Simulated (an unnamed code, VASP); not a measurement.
**RbCl in two plane-wave programs**

Wanted: the spread between two codes on one cell, functional and k mesh.

Calculated with the unnamed code; plane waves, with VASP 6.6.1 beside it; band structure at PBE0 and band structure at HSE06, spin-orbit coupling.

### Step 1. The structure

It takes space group Fm-3m (No. 225, cubic). The conventional cell has a = 6.579 Å, b = 6.579 Å, c = 6.579 Å, α = 90.00°, β = 90.00°, γ = 90.00°. Nearest to Rb lie 6 Cl at 3.29 Å. Nearest to Cl lie 6 Rb at 3.29 Å. Farther neighbours and most contacts between anions are not listed.

### Step 2. The unnamed code: band structure, PBE0

The unnamed code runs on its default PAW (the set named soft_2) files.

Levels along a path test the potential and the projectors away from the mesh points.

input.yaml

```yaml
crystal:
  lattice:
    - [0.0, 3.2895, 3.2895]
    - [3.2895, 0.0, 3.2895]
    - [3.2895, 3.2895, 0.0]
  atoms:
    - { symbol: Rb, position: [0.0, 0.0, 0.0] }
    - { symbol: Cl, position: [0.5, 0.5, 0.5] }
hamiltonian:
  xc: pbe0
  pseudopotentials: { kind: paw }
kpoints:
  mp_grid: { grid: [4, 4, 4] }
  band_path:
    path:
      - [0.0, 0.0, 0.0]
      - [0.5, 0.0, 0.5]
      - [0.5, 0.22222, 0.72222]
      - [0.40278, 0.34722, 0.75]
      - [0.125, 0.125, 0.25]
      - [0.27778, 0.27778, 0.27778]
      - [0.55556, 0.38889, 0.55556]
      - [0.58333, 0.25, 0.66667]
      - [0.5, 0.30556, 0.69444]
      - [0.48611, 0.48611, 0.52778]
      - [0.625, 0.25, 0.625]
      - [0.5, 0.0, 0.5]
    npoints: 1
scf:
  occupations: { method: gaussian, width: 0.03 }
  n_extra_bands: 7
output:
  forces: true
  stress: true
  eigenvalues: true
  write_density: true
  write_potential: true
  elf: true
  volumetric_format: npy
```

On the command line:

```bash
> dft run input.yaml --threads 4 --pin off --max-ram 9216MiB --backend cpu --events-out ev --progress --plain --runs-dir out
```

Numbers of over 12 decimals in the logs are rounded to 6 here.

What it wrote:

```text
Warning: output.stress: scf.convergence.dr2_threshold = 1e-7 eV (the SCF's general default) is looser than the 2e-10 eV advised for a printed stress (1e-10 eV for each atom of the cell: 2). What an SCF threshold leaves in a stress goes as its square root, and in the free energy as the threshold itself, and one threshold admits the most on a small cell: [figures from the program's tests cut] Set scf.convergence.dr2_threshold to 2e-10 eV or tighter. The threshold is an SCF's pass mark: one that does not reach it within its budget of iterations ends unconverged, or closes short of it on a stop that the run arms, and scf.convergence.dr2_threshold's page says what that costs each kind of run
Warning: output.stress: scf.exx.energy_threshold = 1e-6 eV is looser than the 2e-8 eV advised for a stress under a hybrid functional (1e-8 eV for each atom of the cell: 2). Every SCF of the exchange loop can meet its threshold on dr2 while the loop round them stops early: no threshold on dr2 bounds what that leaves in the stress. Set scf.exx.energy_threshold to 2e-8 eV or tighter. The threshold is the loop's pass mark: a loop that does not reach it within its budget of cycles ends unconverged, and scf.exx.energy_threshold's page has the law
scf.n_extra_bands = 7 over 8 filled bands (N_el = 16.0): the run solves 15 bands
Engine: dft, aarch64-unknown-linux-gnu
Pseudopotentials: kind: paw
Pseudopotential: Rb, paw, valence charge 9, recommended cutoff 420 eV (normal), Rb.paw
Pseudopotential: Cl, paw, valence charge 7, recommended cutoff 420 eV (normal), Cl.paw
Functional definition: PBE0
  parameter a = 0.25
  parameter kappa = 0.804
  parameter beta = 0.066725
  exchange = (1 - a)*pbe_x(kappa = kappa, mu = beta*pi^2/3) + a*exact_x
  correlation = pbe_c(beta = beta)
Crystal: 2 atoms, lattice volume = 71.190 Å³
Basis set: ecut = 420 eV, 1411 PW (Γ), exchange–correlation on 64×64×64 points (8 copies of the dense FFT grid, shifted against one another)
Bands: 15, of which v1, the nominal top of the filled ones, is band 8 counted from 1 (7 counted from 0)
Symmetry: 48 space group operations
Space group: Fm-3m (ITA 225), of the structure as read, at distance tolerance 4.1e-5 Å
k-points: 8 of 64
Non-local potential: Rb, projectors of the file, l = 0: 3, l = 1: 2, l = 2: 2
Non-local potential: Cl, projectors of the file, l = 0: 2, l = 1: 2, l = 2: 2
PAW form: soft (Blöchl's): semilocal exchange-correlation on the pseudo side does not see the compensation charge
PAW frozen core: Rb, regenerated for the run's functional, and the local potential with it (the file was generated under x = pbe(κ = 0.804, μ = 0.219515), c = pbe(β = 0.066725))
PAW frozen core: Cl, regenerated for the run's functional, and the local potential with it (the file was generated under x = pbe(κ = 0.804, μ = 0.219515), c = pbe(β = 0.066725))
PAW one-centre angular grid: Rb, 110 points (default); XC on 64 Gauss nodes
PAW one-centre angular grid: Cl, 110 points (default); XC on 64 Gauss nodes
Initial density: superposition of atomic densities (neutral atoms: chi_scale 0, normalization atom), corrected by the library's trained network
Initial wavefunctions: pseudopotential atomic-orbital guess
Functional: x = pbe(κ = 0.804, μ = 0.219515), c = pbe(β = 0.066725), warm-up for x = 0.75 pbe(κ = 0.804, μ = 0.219515) + 0.25 exact, c = pbe(β = 0.066725)
SCF iter   1: F=—  HF=-4350.753876 eV  |F-HF|=—  |Δ(HF+E_count)|=         —  Δρ=9.73e-4  dr2=7.46e-4  ethr=1.77e-3  ⟨swp⟩=2.0  Hψ=907  notcnv=0
preconditioner: auto → none  [insulator: Δε(μ)=4.994 eV  Ē_g=14.927 eV  σ=0.030 eV  W_gap=1.00  n_scr=14 (ndim 8)  ℏωp=16.5 eV  f_vac=0.104  D(μ)=0.00/eV (n_scr^D=0)]
iter 2 solved again at ethr=1.94e-7 eV; its pass at ethr=4.67e-6 eV (dr2=3.10e-5 eV) is discarded
SCF iter   2: F=-4350.753632 eV  HF=-4350.753639 eV  |F-HF|=7.26e-6  |Δ(HF+E_count)|=   2.37e-4  Δρ=2.26e-4  dr2=2.90e-5  ethr=1.94e-7  ⟨swp⟩=2.5  Hψ=457  notcnv=0  defer=1
SCF 1 stopped early in 2 iterations: F = -4350.753632 eV  dr2 = 2.90e-5
  greatest PAW one-centre occupation: 0.973 electrons in one spin orbital (limit 2), on the Rb atom at site 0 (counted from 0), in its partial waves of l = 0
Initial density: handed on by an earlier stage of this run
Initial wavefunctions: those handed on with the density
Functional: x = 0.75 pbe(κ = 0.804, μ = 0.219515) + 0.25 exact, c = pbe(β = 0.066725)
Frozen-core exchange: fock
SCF iter   1: F=—  HF=-4354.073763 eV  |F-HF|=—  |Δ(HF+E_count)|=         —  Δρ=2.25e-3  dr2=3.01e-3  ethr=1.81e-6  ⟨swp⟩=8.6  Hψ=622  notcnv=0
preconditioner: auto → none  [insulator: Δε(μ)=7.044 eV  Ē_g=17.577 eV  σ=0.030 eV  W_gap=1.00  n_scr=14 (ndim 8)  ℏωp=16.5 eV  f_vac=0.104  D(μ)=0.00/eV (n_scr^D=0)]
SCF iter   2: F=—  HF=-4354.072886 eV  |F-HF|=—  |Δ(HF+E_count)|=   8.77e-4  Δρ=1.05e-3  dr2=7.08e-4  ethr=1.81e-6  ⟨swp⟩=3.0  Hψ=242  notcnv=0
SCF iter   3: F=—  HF=-4354.074930 eV  |F-HF|=—  |Δ(HF+E_count)|=   2.04e-3  Δρ=3.65e-4  dr2=1.51e-4  ethr=1.81e-6  ⟨swp⟩=3.2  Hψ=277  notcnv=0  defer=1
SCF iter   4: F=—  HF=-4354.074892 eV  |F-HF|=—  |Δ(HF+E_count)|=   3.78e-5  Δρ=4.47e-5  dr2=4.70e-6  ethr=8.49e-7  ⟨swp⟩=3.0  Hψ=210  notcnv=0
SCF iter   5: F=-4354.074919 eV  HF=-4354.074920 eV  |F-HF|=7.51e-7  |Δ(HF+E_count)|=   2.75e-5  Δρ=3.16e-5  dr2=1.60e-6  ethr=4.28e-9  ⟨swp⟩=4.0  Hψ=358  notcnv=0
SCF 2 stopped early in 5 iterations: F = -4354.074919 eV  dr2 = 1.60e-6
hybrid outer 1: dexx = +2.370e-3 eV, tail = 5.88e-6 eV
Frozen-core exchange: fock
SCF iter   1: F=—  HF=-4354.074926 eV  |F-HF|=—  |Δ(HF+E_count)|=         —  Δρ=1.69e-5  dr2=1.63e-7  ethr=1.84e-7  ⟨swp⟩=4.5  Hψ=300  notcnv=0
preconditioner: auto → none  [insulator: Δε(μ)=7.042 eV  Ē_g=17.578 eV  σ=0.030 eV  W_gap=1.00  n_scr=14 (ndim 8)  ℏωp=16.5 eV  f_vac=0.106  D(μ)=0.00/eV (n_scr^D=0)]
SCF iter   2: F=—  HF=-4354.074926 eV  |F-HF|=—  |Δ(HF+E_count)|=   4.16e-9  Δρ=6.76e-6  dr2=1.66e-8  ethr=9.92e-10  ⟨swp⟩=3.0  Hψ=246  notcnv=0
SCF iter   3: F=-4354.074926 eV  HF=-4354.074926 eV  |F-HF|=3.39e-10  |Δ(HF+E_count)|=   2.76e-9  Δρ=1.57e-6  dr2=7.80e-9  ethr=7.51e-11  ⟨swp⟩=2.1  Hψ=200  notcnv=0
SCF 3 converged in 3 iterations: F = -4354.074926 eV  dr2 = 7.80e-9
  Residual-converged pass: ⟨swp⟩=3.0  Hψ=235  notcnv=0  max |occ|·‖R‖ = 2.2e-6 eV (tolerance 2.4e-6 eV)  dr2=7.85e-9  dr2_onsite=2.92e-11  max |Δocc| = 0.0e0
hybrid outer 2: dexx = +5.268e-8 eV, tail = 1.68e-8 eV, Δε = 2.26e-3 eV (about 1.67e-4 eV left of the loop's levels)
NSCF: frozen V_eff on 12 k-points
hybrid SCF converged: 2 outer / 8 inner (+2 warm-up), last move |dexx| = 5.27e-8 eV, tail = 1.68e-8 eV
Stability not checked: this state was not tested for a lower state beside it, because the functional holds exact exchange (a hybrid, or Hartree-Fock), whose exchange loop this test does not read (fock_operator; see scf.lower_state_search)
Free energy (F): -4354.074926 eV
Frozen-core exchange: fock
Harris-Foulkes:  -4354.074926 eV  (|F-HF|=3.39e-10)
Internal energy: -4354.074926 eV  (E = F + TS)
E sigma→0 (E₀):  -4354.074926 eV
Fermi energy:    3.146720 eV
--- Per-component energies (eV) ---
  E_band       = -136.072452
  E_kinetic    = 355.096825
  E_local      = -808.129403  (includes V_loc(G=0)·N_el)
  E_nonlocal   = 200.787592
  E_hartree    = 220.668635
  E_xc         = -184.218945
  E_vxc        = -201.078066  (∫ρ·V_xc dr)
  E_exx        = -42.020281  (= α·E_x^exact, valence–valence)
  E_paw        = -3293.262321  (= ΣΔE_a)
  E_vpaw       = -40.045563  (= ΣTr[D̂ρ^β])
  E_aug_tail   = 0.000089  (compensation charges beyond the density's cutoff)
  E_ewald      = -802.539380
  E_core_change = -0.457741  (= ΣΔE_core)
  E_smearing   = -0.000000  (= −TS)
  E_closure    = 0.000003  (closes the sum)
  Σ components = -4354.074926   (vs F -4354.074926, Δ=0.00e0)
--- Forces (eV/Å), atoms counted from 1 ---
  atom   1  Rb    -0.00000000     0.00000000     0.00000000
  atom   2  Cl     0.00000000    -0.00000000     0.00000000
  max |Σ_I F_I| component: 8.79e-30 eV/Å
--- Stress (GPa, compression-positive) ---
        0.570120      -0.000000       0.000000
        0.000000       0.570120       0.000000
       -0.000000       0.000000       0.570120
  P = ⅓ Tr σ = 0.5701 GPa (5.701 kbar)
--- Band table (eV; the first three rows and the last of 8) ---
  k-point 0: bands = [... 4 lower, -8.7579, -0.3740, -0.3740, -0.3740, 6.6674, 9.8016, 9.8016, 9.8016, ... 3 higher]
  k-point 1: bands = [... 4 lower, -8.7412, -0.8682, -0.5597, -0.5597, 7.9630, 9.5194, 10.5978, 10.5978, ... 3 higher]
  k-point 2: bands = [... 4 lower, -8.7252, -1.2789, -0.7343, -0.7343, 9.4249, 9.7700, 12.1333, 12.1333, ... 3 higher]
  k-point 7: bands = [... 4 lower, -8.7413, -0.8433, -0.6270, -0.6270, 9.4044, 9.4044, 11.2314, 11.3060, ... 3 higher]
```

Run time: 17 s. Hardware: 4 threads of Arm Neoverse V1, shared host; peak memory 0.69 GiB; 61 s of CPU time.

### Step 3. VASP: band structure, PBE0

The same cell, functional, mesh and smearing now go to VASP, with its own data sets and cutoff.

Lines of VASP's logs that name or quote its potential files are left out.

INCAR

```
SYSTEM = RbCl
PREC = Accurate
ENCUT = 350
EDIFF = 1E-06
NELM = 100
ISMEAR = 0
SIGMA = 0.03
LREAL = .FALSE.
ALGO = Normal
LHFCALC = .TRUE.
AEXX = 0.25
GGA = PE
LASPH = .TRUE.
NBANDS = 14
PRECFOCK = Fast
HFRCUT = -1
LORBIT = 11
LWAVE = .FALSE.
LCHARG = .FALSE.
KPAR = 4
```

POSCAR

```
RbCl
1.0
    0.0000000000      3.2895000000      3.2895000000
    3.2895000000      0.0000000000      3.2895000000
    3.2895000000      3.2895000000      0.0000000000
Rb Cl
1 1
Direct
    0.0000000000      0.0000000000      0.0000000000
    0.5000000000      0.5000000000      0.5000000000
```

KPOINTS

```
Automatic mesh
0
Gamma
4 4 4
0 0 0
```

KPOINTS_OPT

```
Line mode
10
Line-mode
Reciprocal
  0.00000000   0.00000000   0.00000000 GAMMA
  0.50000000   0.00000000   0.50000000 X

  0.50000000   0.00000000   0.50000000 X
  0.50000000   0.25000000   0.75000000 W

  0.50000000   0.25000000   0.75000000 W
  0.37500000   0.37500000   0.75000000 K

  0.37500000   0.37500000   0.75000000 K
  0.00000000   0.00000000   0.00000000 GAMMA

  0.00000000   0.00000000   0.00000000 GAMMA
  0.50000000   0.50000000   0.50000000 L

  0.50000000   0.50000000   0.50000000 L
  0.62500000   0.25000000   0.62500000 U

  0.62500000   0.25000000   0.62500000 U
  0.50000000   0.25000000   0.75000000 W

  0.50000000   0.25000000   0.75000000 W
  0.50000000   0.50000000   0.50000000 L

  0.50000000   0.50000000   0.50000000 L
  0.37500000   0.37500000   0.75000000 K

  0.62500000   0.25000000   0.62500000 U
  0.50000000   0.00000000   0.50000000 X
```

PAW data sets: Rb_sv and Cl (PBE family, release 64).

On the command line:

```bash
> mpirun -np 4 vasp_std
```

What it wrote:

```text
[banner, memory and clock lines left out]
running    4 mpi-ranks, on    1 nodes
 distrk:  each k-point on    1 cores,    4 groups
 distr:  one band on    1 cores,    1 groups

 POSCAR found type information on POSCAR RbCl
 POSCAR found :  2 types and       2 ions
 LDA part: xc-table for (Slater+PW92), standard interpolation
 found WAVECAR, reading the header
 POSCAR, INCAR and KPOINTS ok, starting setup
 FFT: planning ... GRIDC
 FFT: planning ... GRID_SOFT
 FFT: planning ... GRID
 HFRCUT set to (new)   10.284196
 reading WAVECAR
 the WAVECAR file was read successfully
 initial charge from wavefunction
 entering main loop
       N       E                     dE             d eps       ncg     rms          rms(c)
DAV:   1    -0.824855798613E+01   -0.82486E+01   -0.43396E-01   236   0.542E+00    0.143E+00
DAV:   2    -0.825255144651E+01   -0.39935E-02   -0.13620E-02   272   0.826E-01    0.103E+00
DAV:   3    -0.824846436768E+01    0.40871E-02   -0.44906E-03   254   0.385E-01    0.664E-01
DAV:   4    -0.824795447879E+01    0.50989E-03   -0.16217E-03   254   0.228E-01    0.433E-01
DAV:   5    -0.824790427587E+01    0.50203E-04   -0.22088E-04   284   0.952E-02    0.262E-01
DAV:   6    -0.824788611549E+01    0.18160E-04   -0.40113E-05   274   0.506E-02    0.150E-01
DAV:   7    -0.824788703219E+01   -0.91670E-06   -0.15993E-05   252   0.340E-02    0.834E-02
DAV:   8    -0.824789207996E+01   -0.50478E-05   -0.62711E-06   236   0.216E-02    0.465E-02
DAV:   9    -0.824789610101E+01   -0.40210E-05   -0.27065E-06   230   0.139E-02    0.263E-02
DAV:  10    -0.824789867611E+01   -0.25751E-05   -0.13592E-06   240   0.929E-03    0.152E-02
DAV:  11    -0.824790017482E+01   -0.14987E-05   -0.64010E-07   166   0.629E-03    0.899E-03
DAV:  12    -0.824790099051E+01   -0.81569E-06   -0.38090E-07   172   0.505E-03
   1 F= -.82479010E+01 E0= -.82479010E+01  d E =-.214083E-27
 Start KPOINTS_OPT (optional k-point list driver)
k-point batch [1-8\100]
       N       E                     dE             ncg
DAV:   1    -0.731335825086E+03   -0.18050E+04      224
DAV:   2    -0.138401972765E+04   -0.65268E+03      312
DAV:   3    -0.144496843630E+04   -0.60949E+02      278
DAV:   4    -0.144687984279E+04   -0.19114E+01      324
DAV:   5    -0.144690691552E+04   -0.27073E-01      266
DAV:   6    -0.144690735285E+04   -0.43733E-03      342
DAV:   7    -0.144690735987E+04   -0.70201E-05      244
DAV:   8    -0.144690735993E+04   -0.57459E-07      160
[...]
k-point batch [97-100\100]
       N       E                     dE             ncg
DAV:   1     0.134154934709E+04   -0.20785E+04      112
DAV:   2     0.104707737784E+04   -0.29447E+03      158
DAV:   3     0.102006056935E+04   -0.27017E+02      148
DAV:   4     0.101941637324E+04   -0.64420E+00      180
DAV:   5     0.101940906361E+04   -0.73096E-02      154
DAV:   6     0.101940899675E+04   -0.66858E-04      168
DAV:   7     0.101940899596E+04   -0.79639E-06      104
```

OUTCAR, selected parts (step 3):

```text
ion  position               nearest neighbor table
   1  0.000  0.000  0.000-   2 3.29   2 3.29   2 3.29   2 3.29   2 3.29   2 3.29
   2  0.500  0.500  0.500-   1 3.29   1 3.29   1 3.29   1 3.29   1 3.29   1 3.29

  LATTYP: Found a face centered cubic cell.
 ALAT       =     6.5790000000

 Subroutine GETGRP returns: Found 48 space group operations
 (whereof 48 operations were pure point group operations)

The static configuration has the point symmetry O_h .

 Found      8 irreducible k-points:

   k-points           NKPTS =      8   k-points in BZ     NKDIM =     64   number of bands    NBANDS=     14

   dimension x,y,z NGX =    28 NGY =   28 NGZ =   28
   dimension x,y,z NGXF=    56 NGYF=   56 NGZF=   56

   ENCUT  =  350.0 eV  25.72 Ry    5.07 a.u.   7.10  7.10  7.10*2*pi/ulx,y,z

   NELECT =      16.0000    total number of electrons

 k-points in reciprocal lattice and weights: Automatic mesh
   0.00000000  0.00000000  0.00000000       0.016
   0.25000000  0.00000000  0.00000000       0.125
   0.50000000  0.00000000  0.00000000       0.062
   0.25000000  0.25000000  0.00000000       0.094
   0.50000000  0.25000000  0.00000000       0.375
  -0.25000000  0.25000000  0.00000000       0.188
   0.50000000  0.50000000  0.00000000       0.047
  -0.25000000  0.50000000  0.25000000       0.094

  exchange ACFDT corr.  =         0.00000000  see jH, gK, PRB 81, 115126

 average (electrostatic) potential at core
       1 -33.4272       2 -90.0296

 E-fermi :  -3.0337

 k-point     1 :       0.0000    0.0000    0.0000
  band No.  band energies     occupation
    ...
      4     -11.6362      2.00000
      5     -11.6361      2.00000
      6      -3.2594      2.00000
      7      -3.2594      2.00000
      8      -3.2593      2.00000
      9       3.7787      0.00000
     10       6.9195      0.00000
     11       6.9195      0.00000
     12       6.9195      0.00000
     13       7.9933      0.00000
    ...

 k-point     2 :       0.2500    0.0000    0.0000
  band No.  band energies     occupation
    ...
      4     -11.6406      2.00000
      5     -11.6199      2.00000
      6      -3.7550      2.00000
      7      -3.4464      2.00000
      8      -3.4463      2.00000
      9       5.0740      0.00000
     10       6.6362      0.00000
     11       7.7191      0.00000
     12       7.7191      0.00000
     13       8.9128      0.00000
    ...

 k-point     3 :       0.5000    0.0000    0.0000
  band No.  band energies     occupation
    ...
      4     -11.6446      2.00000
      5     -11.6042      2.00000
      6      -4.1671      2.00000
      7      -3.6220      2.00000
      8      -3.6220      2.00000
      9       6.5363      0.00000
     10       6.8814      0.00000
     11       9.2451      0.00000
     12       9.2451      0.00000
     13      10.3398      0.00000
    ...

  energy-cutoff  :      350.00
  volume of cell :       71.19
      direct lattice vectors                 reciprocal lattice vectors
     0.000000000  3.289500000  3.289500000    -0.151998784  0.151998784  0.151998784
     3.289500000  0.000000000  3.289500000     0.151998784 -0.151998784  0.151998784
     3.289500000  3.289500000  0.000000000     0.151998784  0.151998784 -0.151998784

 POSITION                                       TOTAL-FORCE (eV/Angst)
 -----------------------------------------------------------------------------------
      0.00000      0.00000      0.00000         0.000000     -0.000000     -0.000000
      3.28950      3.28950      3.28950        -0.000000      0.000000      0.000000
 -----------------------------------------------------------------------------------
    total drift:                                0.000000      0.000000      0.000000

  FREE ENERGIE OF THE ION-ELECTRON SYSTEM (eV)
  ---------------------------------------------------
  free  energy   TOTEN  =        -8.2479009905 eV

  energy  without entropy=       -8.2479009905  energy(sigma->0) =       -8.24790099

 total charge
# of ion       s       p       d       tot
------------------------------------------
    1        1.941   5.418   0.018   7.378
    2        1.581   3.582   0.000   5.164
--------------------------------------------------
tot          3.522   9.001   0.018  12.541

[... 3 further parts left out ...]
```

### Step 4. Comparison

Known differences besides the PAW data sets themselves: exact exchange at q = 0 is treated differently, which shows on coarse meshes; VASP keeps PBE cores, the unnamed code makes them for the functional; the cutoff is 420 eV in the unnamed code and 350 eV in VASP; VASP takes a coarser grid for exact exchange (PRECFOCK = Fast). Total energies have different zeros and are not compared.

The two programs side by side:

```
                     quantity  unnamed  VASP  difference
gap over the path points (eV)   7.041  7.038      +0.003
```

Levels at points of the path, from each program's valence-band top (eV; 4 filled, then empty):

```
k (reciprocal lattice)                                   unnamed                                      VASP
     0.000 0.000 0.000     -8.38 0.00 0.00 0.00 7.04 10.18 10.18     -8.38 0.00 0.00 0.00 7.04 10.18 10.18
     0.500 0.000 0.500  -8.49 -0.34 -0.11 -0.11 8.26 10.28 11.85  -8.49 -0.34 -0.11 -0.11 8.25 10.29 11.85
     0.500 0.222 0.722  -8.37 -0.46 -0.27 -0.23 9.49 10.08 11.45  -8.37 -0.46 -0.27 -0.23 9.49 10.08 11.46
     0.403 0.347 0.750  -8.42 -0.43 -0.30 -0.23 9.07 10.76 11.32  -8.41 -0.43 -0.30 -0.24 9.06 10.76 11.33
     0.125 0.125 0.250   -8.36 -0.38 -0.17 -0.05 7.93 9.80 10.57   -8.36 -0.38 -0.17 -0.05 7.93 9.81 10.57
     0.278 0.278 0.278   -8.36 -0.57 -0.22 -0.22 8.58 9.90 11.15   -8.36 -0.57 -0.22 -0.22 8.57 9.90 11.16
     0.556 0.389 0.556  -8.38 -0.76 -0.33 -0.33 9.76 10.12 12.16  -8.38 -0.76 -0.33 -0.33 9.75 10.12 12.16
     0.583 0.250 0.667  -8.40 -0.44 -0.30 -0.23 9.12 10.66 11.33  -8.40 -0.44 -0.30 -0.23 9.12 10.66 11.34
     0.500 0.306 0.694   -8.37 -0.52 -0.27 -0.27 9.79 9.83 11.73   -8.36 -0.52 -0.27 -0.27 9.79 9.83 11.75
     0.486 0.486 0.528  -8.35 -0.90 -0.36 -0.36 9.80 10.14 12.48  -8.35 -0.90 -0.36 -0.36 9.80 10.14 12.47
```

Among the levels compared (up to four filled and three empty ones at each point), filled levels agree within 7 meV and empty ones within 20 meV.

(Continued in part 2 of 2.)

[Lines on the potential files, build, host, timing and source positions are cut from VASP's logs without a mark.]

[Logs are printed without paths, hosts, clocks, repeated set-up lines and the standing remarks that a program may print on its own settings, such as how far it seeks lower states.]

[Hosts, paths, dates, database ids (printed as entryN), source tags and the programs' standing remarks are cut or masked in the printed files.]
